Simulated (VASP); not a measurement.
# MnSe (F-43m) in VASP: single point with PBEsol

Aim: the single point of MnSe with PBEsol.

Everything below comes from runs of VASP 6.6.1. Logs are shortened: lines on timing, memory, paths and dates and some standing lists are left out, and cuts for length are marked.

**1. The cell of the first run**

Symmetry: F-43m, No. 216, cubic system. Conventional cell: a = 5.820 Å, b = 5.820 Å, c = 5.820 Å, α = 90.00°, β = 90.00°, γ = 90.00°. Mn (site symmetry -43m) has 4 Se at 2.52 Å within 3.3 Å. Se (site symmetry -43m) has 4 Mn at 2.52 Å within 3.3 Å.

**2. Single point, PBEsol, collinear spin, ferromagnetic start**

Contents of INCAR:

```
PREC = Accurate
ENCUT = 520
EDIFF = 1E-6
ISMEAR = 0
SIGMA = 0.15
LREAL = False
LASPH = True
NELM = 150
ALGO = Normal
ISIF = 2
LWAVE = False
LCHARG = False
ISPIN = 2
MAGMOM = 4.58 0
LORBIT = 11
LMAXMIX = 4
GGA = PS
NBANDS = 20
```

Contents of KPOINTS:

```
regular mesh
0
Gamma
  16 16 16
```

Contents of POSCAR:

```
MnSe
1.0
    0.0000000000      2.9100000000      2.9100000000
    2.9100000000      0.0000000000      2.9100000000
    2.9100000000      2.9100000000      0.0000000000
Mn Se
1 1
Direct
    0.0000000000      0.0000000000      0.0000000000
    0.7500000000      0.7500000000      0.7500000000
```

Potentials or basis: VASP PAW PBE potentials, release 64 (Mn_pv, Se).

The run is started by

```sh
$ cat potpaw_PBE.64/Mn_pv/POTCAR potpaw_PBE.64/Se/POTCAR > POTCAR
$ mpirun -np 1 vasp_std > vasp.out
```

OUTCAR:

```text
PREC = Accurate
   ENCUT = 520
   EDIFF = 1E-6
   ISMEAR = 0
   LREAL = False
   LASPH = True
   NELM = 150
   ISIF = 2
   ISPIN = 2
   LORBIT = 11
   GGA = PS

 ion  position               nearest neighbor table
   1  0.000  0.000  0.000-   2 2.52   2 2.52   2 2.52   2 2.52
   2  0.750  0.750  0.750-   1 2.52   1 2.52   1 2.52   1 2.52

  LATTYP: Found a face centered cubic cell.
 ALAT       =     5.8200000000

  Lattice vectors:

 A1 = (   0.0000000000,   2.9100000000,   2.9100000000)
 A2 = (   2.9100000000,   0.0000000000,   2.9100000000)
 A3 = (   2.9100000000,   2.9100000000,   0.0000000000)

Analysis of symmetry for initial positions (statically):
=====================================================================
 Subroutine PRICEL returns:
 Original cell was already a primitive cell.

 Routine SETGRP: Setting up the symmetry group for a
 face centered cubic supercell.

 Subroutine GETGRP returns: Found 24 space group operations
 (whereof 24 operations were pure point group operations)
 out of a pool of 48 trial point group operations.

The static configuration has the point symmetry T_d .

Analysis of symmetry for dynamics (positions and initial velocities):
=====================================================================
 Subroutine PRICEL returns:
 Original cell was already a primitive cell.

 Routine SETGRP: Setting up the symmetry group for a
 face centered cubic supercell.

 Subroutine GETGRP returns: Found 24 space group operations
 (whereof 24 operations were pure point group operations)
 out of a pool of 48 trial point group operations.

The dynamic configuration has the point symmetry T_d .

Analysis of structural, dynamic, and magnetic symmetry:
=====================================================================
 Subroutine PRICEL returns:
 Original cell was already a primitive cell.

 Routine SETGRP: Setting up the symmetry group for a
 face centered cubic supercell.

 Subroutine GETGRP returns: Found 24 space group operations
 (whereof 24 operations were pure point group operations)
 out of a pool of 48 trial point group operations.

The overall configuration has the point symmetry T_d .

 Subroutine INISYM returns: Found 24 space group operations
 (whereof 24 operations are pure point group operations),
 and found     1 'primitive' translations

----------------------------------------------------------------------------------------

                                     Primitive cell

  volume of cell :      49.2843

  direct lattice vectors                    reciprocal lattice vectors
     0.000000000  2.910000000  2.910000000    -0.171821306  0.171821306  0.171821306
     2.910000000  0.000000000  2.910000000     0.171821306 -0.171821306  0.171821306
     2.910000000  2.910000000  0.000000000     0.171821306  0.171821306 -0.171821306

  length of vectors
     4.115361467  4.115361467  4.115361467     0.297603232  0.297603232  0.297603232

  position of ions in fractional coordinates (direct lattice)
     0.000000000  0.000000000  0.000000000
     0.750000000  0.750000000  0.750000000

  ion indices of the primitive-cell ions
   primitive index   ion index
                 1           1
                 2           2

----------------------------------------------------------------------------------------

 KPOINTS: regular mesh

Automatic generation of k-mesh.
 Grid dimensions read from file:
 generate k-points for:   16   16   16

 Generating k-lattice:

  Cartesian coordinates                     Fractional coordinates (reciprocal lattice)
    -0.010738832  0.010738832  0.010738832     0.062500000  0.000000000  0.000000000
     0.010738832 -0.010738832  0.010738832     0.000000000  0.062500000  0.000000000
     0.010738832  0.010738832 -0.010738832     0.000000000  0.000000000  0.062500000

  Length of vectors
     0.018600202  0.018600202  0.018600202

  Shift w.r.t. Gamma in fractional coordinates (k-lattice)
     0.000000000  0.000000000  0.000000000

 Subroutine IBZKPT returns following result:
 ===========================================

 Found    145 irreducible k-points:

 Following reciprocal coordinates:
            Coordinates               Weight
  0.000000  0.000000  0.000000      1.000000
  0.062500  0.000000  0.000000      8.000000
  0.125000  0.000000  0.000000      8.000000
  0.187500  0.000000  0.000000      8.000000
  0.250000  0.000000  0.000000      8.000000
  0.312500  0.000000  0.000000      8.000000
[... 16 lines left out ...]
 -0.125000  0.062500  0.000000     24.000000
 -0.062500  0.062500  0.000000     12.000000
 [... further k-points ...]
   k-points           NKPTS =    145   k-points in BZ     NKDIM =    145   number of bands    NBANDS=     20
   number of dos      NEDOS =    301   number of ions     NIONS =      2
   total plane-waves  NPLWV =  32768
   dimension x,y,z NGX =    32 NGY =   32 NGZ =   32
   dimension x,y,z NGXF=    64 NGYF=   64 NGZF=   64
   ions per type =               1   1
   NGX,Y,Z   is equivalent  to a cutoff of  12.93, 12.93, 12.93 a.u.
   NGXF,Y,Z  is equivalent  to a cutoff of  25.85, 25.85, 25.85 a.u.
 SYSTEM =  unknown system
   PREC   = accura    normal or accurate (medium, high low for compatibility)
   ISTART =      0    job   : 0-new  1-cont  2-samecut
   ICHARG =      2    charge: 1-file 2-atom 10-const
   ISPIN  =      2    spin polarized calculation?
   LNONCOLLINEAR =      F non collinear calculations
   LSORBIT =      F    spin-orbit coupling
   LASPH  =      T    aspherical Exc in radial PAW
   ENCUT  =  520.0 eV  38.22 Ry    6.18 a.u.   7.65  7.65  7.65*2*pi/ulx,y,z
   NELM   =    150;   NELMIN=  2; NELMDL= -5     # of ELM steps
   EDIFF  = 0.1E-05   stopping-criterion for ELM
   LREAL  =      F    real-space projection
   EDIFFG = 0.1E-04   stopping-criterion for IOM
   NSW    =      0    number of steps for IOM
   IBRION =     -1    ionic relax: 0-MD 1-quasi-New 2-CG
   NFREE  =      0    steps in history (QN), initial steepest desc. (CG)
   ISIF   =      2    stress and relaxation
   ISYM   =      2    0-nonsym 1-usesym 2-fastsym
   POTIM  = 0.5000    time-step for ionic-motion
   TEBEG  =    0.0;   TEEND  =   0.0 temperature during run
   PSTRESS=    0.0 pullay stress
   NELECT =      19.0000    total number of electrons
   NUPDOWN=      -1.0000    fix difference up-down
   EMIN   =  10.00;   EMAX   =-10.00  energy-range for DOS
   EFERMI =   0.00;   METHOD = LEGACY
   ISMEAR =     0;   SIGMA  =   0.15  broadening in eV -4-tet -1-fermi 0-gaus
   EFERMI_NEDOS =   21; number of points for ismear=-14 and -15
   IALGO  =     38    algorithm
   IMIX   =      4    mixing-type and parameters
     AMIX     =   0.40;   BMIX     =  1.00
     AMIX_MAG =   1.60;   BMIX_MAG =  1.00
  volume/ion in A,a.u.               =      24.64       166.29
  Fermi-wavevector in a.u.,A,eV,Ry     =   1.191488  2.251586 19.315428  1.419644
  Thomas-Fermi vector in A             =   2.327549
   LORBIT       =     11    0 simple, 1 ext, 2 COOP (PROOUT), +10 PAW based schemes
   GGA     = PS    functional components
   LHFCALC =     F    Hartree Fock is set to
   AEXX    =    0.0000 exact exchange contribution
   IVDW    =     0    specifies the selected vdW correction
   LEPSILON=     F    determine dielectric tensor
   LRPA    =     F    only Hartree local field effects (RPA)
 spin polarized calculation
 Gauss-broadening in eV      SIGMA  =   0.15
  energy-cutoff  :      520.00
  volume of cell :       49.28
 maximum number of plane-waves:      1363
   NGX = 15   NGY = 15   NGZ = 15

 number of electron      19.0000013 magnetization       4.8686630

 Free energy of the ion-electron system (eV)
  ---------------------------------------------------
  ext. energy  EPLUGINS =         0.00000000
  ---------------------------------------------------
  free energy    TOTEN  =       -13.88440411 eV

  energy without entropy =      -13.87322095  energy(sigma->0) =      -13.87881253

 E-fermi :   3.6374     XC(G=0):  -9.3231

 val. band max:        3.6359746606   @ k =  -0.3750   0.5000   0.1250
 cond. band min:       3.6384347598   @ k =   0.4375   0.4375   0.0000
 fundamental gap:      0.0024600991
 Fermi energy:         3.6374400281

 spin component 1

 k-point     1 :       0.0000    0.0000    0.0000
  band No.  band energies     occupation
      1     -46.9783      1.00000
      2     -46.9783      1.00000
      3     -46.9783      1.00000
      4     -10.2852      1.00000
      5      -0.9766      1.00000
      6      -0.9766      1.00000
[... 12 lines left out ...]
     19      14.2702      0.00000
     20      15.0996      0.00000
[... 507 lines left out ...]
 k-point    24 :      -0.0625    0.0625    0.0000
  band No.  band energies     occupation
      1     -46.9785      1.00000
      2     -46.9784      1.00000
      3     -46.9783      1.00000
      4     -10.2300      1.00000
      5      -1.0757      1.00000
      6      -0.9540      1.00000
[... 12 lines left out ...]
     19      14.5047      0.00000
     20      15.3085      0.00000

 [... further k-points ...]

 spin component 2

 k-point     1 :       0.0000    0.0000    0.0000
  band No.  band energies     occupation
      1     -42.4978      1.00000
      2     -42.4977      1.00000
      3     -42.4977      1.00000
      4     -10.0247      1.00000
      5       0.7230      1.00000
      6       0.7230      1.00000
[... 12 lines left out ...]
     19      15.1994      0.00000
     20      15.9448      0.00000
[... 507 lines left out ...]
 k-point    24 :      -0.0625    0.0625    0.0000
  band No.  band energies     occupation
      1     -42.4980      1.00000
      2     -42.4978      1.00000
      3     -42.4978      1.00000
      4      -9.9732      1.00000
      5       0.4683      1.00000
      6       0.7090      1.00000
[... 12 lines left out ...]
     19      15.4186      0.00000
     20      16.1889      0.00000

 [... further k-points ...]

------------------------ aborting loop because EDIFF is reached ----------------------------------------

  FORCE on cell =-STRESS in cart. coord.  units (eV):
  Direction    XX          YY          ZZ          XY          YZ          ZX
  --------------------------------------------------------------------------------------
  -------------------------------------------------------------------------------------
  Total       -0.0556961     -0.0556961     -0.0556961      0.0000000     -0.0000000      0.0000000
  in kB       -1.8106150     -1.8106150     -1.8106150      0.0000000     -0.0000000      0.0000000
  external PRESSURE =      -1.8106150 kB  Pullay stress =       0.0000000 kB

 VOLUME and BASIS-vectors are now :
 -----------------------------------------------------------------------------
  energy-cutoff  :      520.00
  volume of cell :       49.28
      direct lattice vectors                 reciprocal lattice vectors
     0.000000000  2.910000000  2.910000000    -0.171821306  0.171821306  0.171821306
     2.910000000  0.000000000  2.910000000     0.171821306 -0.171821306  0.171821306
     2.910000000  2.910000000  0.000000000     0.171821306  0.171821306 -0.171821306

 POSITION                                       TOTAL-FORCE (eV/Angst)
 -----------------------------------------------------------------------------------
      0.00000      0.00000      0.00000         0.000000      0.000000      0.000000
      4.36500      4.36500      4.36500        -0.000000     -0.000000     -0.000000
 -----------------------------------------------------------------------------------
    total drift:                                0.000000      0.000000     -0.000000

  FREE ENERGIE OF THE ION-ELECTRON SYSTEM (eV)
  ---------------------------------------------------
  free  energy   TOTEN  =       -13.8844041106 eV

  energy  without entropy=      -13.8732209519  energy(sigma->0) =      -13.87881253

 total charge

# of ion       s       p       d       tot
------------------------------------------
    1        0.271   6.209   4.907  11.386
    2        1.435   2.441   0.032   3.908
--------------------------------------------------
tot          1.706   8.649   4.939  15.294

 magnetization (x)

# of ion       s       p       d       tot
------------------------------------------
    1        0.054   0.066   4.168   4.288
    2        0.010   0.049   0.021   0.080
--------------------------------------------------
tot          0.064   0.116   4.189   4.368
```

Run time: 4.4 min. Hardware: 1 thread of AMD EPYC 7R13 (Zen 3), shared host; peak memory 0.33 GiB.

Results:

```yaml
Free_energy: -13.8844 eV
Pressure: -0.2 GPa
Net_moment: 4.87 μB per cell
Site_moments: Mn +4.29; Se +0.08 μB
Valence_electrons_inside_the_program's_atomic_spheres: Mn 11.39; Se 3.91
```

Levels at points of the mesh, in eV from the Fermi level:
Spin up:
| k point | band 10 | band 11 | band 12 | band 13 | band 14 | band 15 |
| --- | --- | --- | --- | --- | --- | --- |
| (0.00, 0.00, 0.00) | 0.38 | 0.38 | 0.38 | 0.62 | 5.45 | 5.45 |
| (0.50, 0.00, 0.00) | -2.95 | -0.67 | -0.67 | 2.47 | 5.92 | 5.92 |
| (0.50, 0.50, 0.00) | -2.79 | -2.13 | -2.13 | 2.39 | 3.86 | 9.24 |
Spin down:
```tsv
k point	band 3	band 4	band 5	band 6	band 7	band 8	band 9	band 10	band 11	band 12
(0.00, 0.00, 0.00)	-46.14	-13.66	-2.91	-2.91	-2.91	0.76	0.76	1.57	2.97	2.97
(0.50, 0.00, 0.00)	-46.14	-13.09	-4.94	-2.86	-2.86	0.77	0.85	0.85	1.96	1.96
(0.50, 0.50, 0.00)	-46.14	-12.90	-4.84	-3.02	-3.02	-0.01	0.74	1.09	1.17	1.17
```

Caveat: the PAW data sets were made with another functional, which shifts forces and pressure a little; a cell with one magnetic atom can't hold antiferromagnetic order, which such compounds often take; semilocal functionals often make such compounds metallic where correlation or magnetic order opens a gap, which also shifts bond lengths.
